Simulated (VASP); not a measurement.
# ScPd (Pm-3m) in VASP: notebook, part 3 of 3

VASP 6.6.1. The steps go on from the part before.

### Step 4. Single point, r2SCAN

This run uses another cell than the first one, of 17.58 Å³/atom.

Input file POSCAR:

```
ScPd
1.0
    3.2758681700      0.0000000000      0.0000000000
    0.0000000000      3.2758681700      0.0000000000
    0.0000000000      0.0000000000      3.2758681700
Sc Pd
1 1
Direct
    0.5000000000      0.5000000000      0.5000000000
    0.0000000000      0.0000000000      0.0000000000
```

Input file INCAR.step1:

```
PREC     = Accurate       # precision mode
ENCUT    = 520            # plane-wave cutoff, eV
ISMEAR   = -1             # smearing method
SIGMA    = 0.1            # smearing width, eV
LREAL    = F              # projectors in reciprocal space
LASPH    = T              # aspherical terms in the spheres
NELM     = 80             # most SCF steps
NBANDS   = 18             # bands
GGA      = PE             # functional
ALGO     = Normal         # electronic algorithm
EDIFF    = 1E-4           # SCF threshold, eV
LWAVE    = T              # write WAVECAR
LCHARG   = F              # write CHGCAR
```

Input file INCAR.step2:

```
PREC     = Accurate       # precision mode
ENCUT    = 520            # plane-wave cutoff, eV
EDIFF    = 1E-6           # SCF threshold, eV
ISMEAR   = -1             # smearing method
SIGMA    = 0.1            # smearing width, eV
LREAL    = F              # projectors in reciprocal space
LASPH    = T              # aspherical terms in the spheres
NELM     = 80             # most SCF steps
ALGO     = Normal         # electronic algorithm
ISIF     = 2              # what is computed and relaxed
LWAVE    = F              # write WAVECAR
LCHARG   = T              # write CHGCAR
METAGGA  = R2SCAN         # meta-GGA
LMIXTAU  = T            
LELF     = T              # ELF
LVHAR    = T            
NBANDS   = 18             # bands
ISTART   = 1
```

Input file KPOINTS:

```
Automatic mesh
0
Gamma
  10 10 10
```

Potentials or basis: VASP PAW PBE potentials, release 64 (Sc_sv, Pd).

The run is started by

```sh
cat potpaw_PBE.64/Sc_sv/POTCAR potpaw_PBE.64/Pd/POTCAR > POTCAR
cp INCAR.step1 INCAR
mpirun -np 1 vasp_std > vasp.out
cp INCAR.step2 INCAR
mpirun -np 1 vasp_std > vasp.out
```

OUTCAR:

```text
PREC = Accurate
   ENCUT = 520
   EDIFF = 1E-6
   ISMEAR = -1
   LREAL = F
   LASPH = T
   NELM = 80
   ISIF = 2
   METAGGA = R2SCAN
   ISTART = 1

 ion  position               nearest neighbor table
   1  0.500  0.500  0.500-   2 2.84   2 2.84   2 2.84   2 2.84   2 2.84   2 2.84   2 2.84   2 2.84

   2  0.000  0.000  0.000-   1 2.84   1 2.84   1 2.84   1 2.84   1 2.84   1 2.84   1 2.84   1 2.84

  LATTYP: Found a simple cubic cell.
 ALAT       =     3.2758681700

  Lattice vectors:

 A1 = (   3.2758681700,   0.0000000000,   0.0000000000)
 A2 = (   0.0000000000,   3.2758681700,   0.0000000000)
 A3 = (   0.0000000000,   0.0000000000,   3.2758681700)

Analysis of symmetry for initial positions (statically):
=====================================================================
 Subroutine PRICEL returns:
 Original cell was already a primitive cell.

 Routine SETGRP: Setting up the symmetry group for a
 simple cubic supercell.

 Subroutine GETGRP returns: Found 48 space group operations
 (whereof 48 operations were pure point group operations)
 out of a pool of 48 trial point group operations.

The static configuration has the point symmetry O_h .
[... 157 lines left out ...]

  energy without entropy =      -36.11488972  energy(sigma->0) =      -36.14159534

 E-fermi :   7.5770     XC(G=0): -12.6601

 val. band max:        7.4955720685   @ k =   0.4000   0.2000   0.1000
 cond. band min:       7.5829096385   @ k =   0.4000   0.4000   0.3000
 fundamental gap:      0.0873375701
 Fermi energy:         7.5769780718

 k-point     1 :       0.0000    0.0000    0.0000
  band No.  band energies     occupation
      1     -44.4740      2.00000
      2     -22.0293      2.00000
      3     -22.0293      2.00000
      4     -22.0293      2.00000
      5       0.3567      2.00000
      6       2.5351      2.00000
[... 481 lines left out ...]
      5       2.0464      2.00000
      6       3.1026      2.00000
[... 10 lines left out ...]
     17      17.8701      0.00000
     18      18.0943      0.00000

 [... further k-points ...]

------------------------ aborting loop because EDIFF is reached ----------------------------------------

  FORCE on cell =-STRESS in cart. coord.  units (eV):
  Direction    XX          YY          ZZ          XY          YZ          ZX
  --------------------------------------------------------------------------------------
  -------------------------------------------------------------------------------------
  Total        0.6375375      0.6375375      0.6375375     -0.0000000      0.0000000     -0.0000000
  in kB       29.0560828     29.0560828     29.0560828     -0.0000000      0.0000000     -0.0000000
  external PRESSURE =      29.0560828 kB  Pullay stress =       0.0000000 kB

 VOLUME and BASIS-vectors are now :
 -----------------------------------------------------------------------------
  energy-cutoff  :      520.00
  volume of cell :       35.15
      direct lattice vectors                 reciprocal lattice vectors
     3.275868170  0.000000000  0.000000000     0.305262589  0.000000000  0.000000000
     0.000000000  3.275868170  0.000000000     0.000000000  0.305262589  0.000000000
     0.000000000  0.000000000  3.275868170     0.000000000  0.000000000  0.305262589

 POSITION                                       TOTAL-FORCE (eV/Angst)
 -----------------------------------------------------------------------------------
      1.63793      1.63793      1.63793         0.000000      0.000000      0.000000
      0.00000      0.00000      0.00000         0.000000      0.000000      0.000000
 -----------------------------------------------------------------------------------
    total drift:                                0.000000      0.000000     -0.000000

  FREE ENERGIE OF THE ION-ELECTRON SYSTEM (eV)
  ---------------------------------------------------
  free  energy   TOTEN  =       -36.1683009721 eV

  energy  without entropy=      -36.1148897152  energy(sigma->0) =      -36.14159534
```

OUTCAR.step1:

```text
PREC = Accurate
   ENCUT = 520
   ISMEAR = -1
   LREAL = F
   LASPH = T
   NELM = 80
[... 723 lines left out ...]
 -----------------------------------------------------------------------------------
      1.63793      1.63793      1.63793         0.000000      0.000000      0.000000
      0.00000      0.00000      0.00000         0.000000      0.000000      0.000000
 -----------------------------------------------------------------------------------
    total drift:                                0.000000      0.000000     -0.000000

  FREE ENERGIE OF THE ION-ELECTRON SYSTEM (eV)
  ---------------------------------------------------
  free  energy   TOTEN  =       -13.2371432064 eV

  energy  without entropy=      -13.1789880973  energy(sigma->0) =      -13.20806565
```

Wall time 32 s (1 thread of Intel Xeon 6975P-C (Granite Rapids), shared host); peak memory 0.16 GiB.

Results:

```
Free energy            : -36.1683 eV
Pressure               : 2.9 GPa
Band gap on the k mesh : zero (an odd number of electrons rules out a gap without spin polarisation)
```

Caveat: the PAW data sets were made with another functional, which shifts forces and pressure a little.

### Step 5. The runs side by side

| cell | gap on the mesh (eV) | pressure (GPa) |
| --- | --- | --- |
| a = 3.231 Å, 2 atoms | none | 8.9 |
| a = 3.253 Å, 2 atoms | none | 5.8 |
| a = 3.276 Å, 2 atoms | none | 2.9 |

Alike in all rows: task single point; level r2SCAN; potentials or basis VASP PAW PBE potentials, release 64 (Sc_sv, Pd); no spin polarisation; k mesh 10 × 10 × 10; cutoff (eV) 520; smearing fermi-dirac 0.1 eV.

Caveats: the PAW data sets were made with another functional, which shifts forces and pressure a little; the cell stands under pressure (at least some runs).

Absolute energies hang on the potentials; compare differences alone.
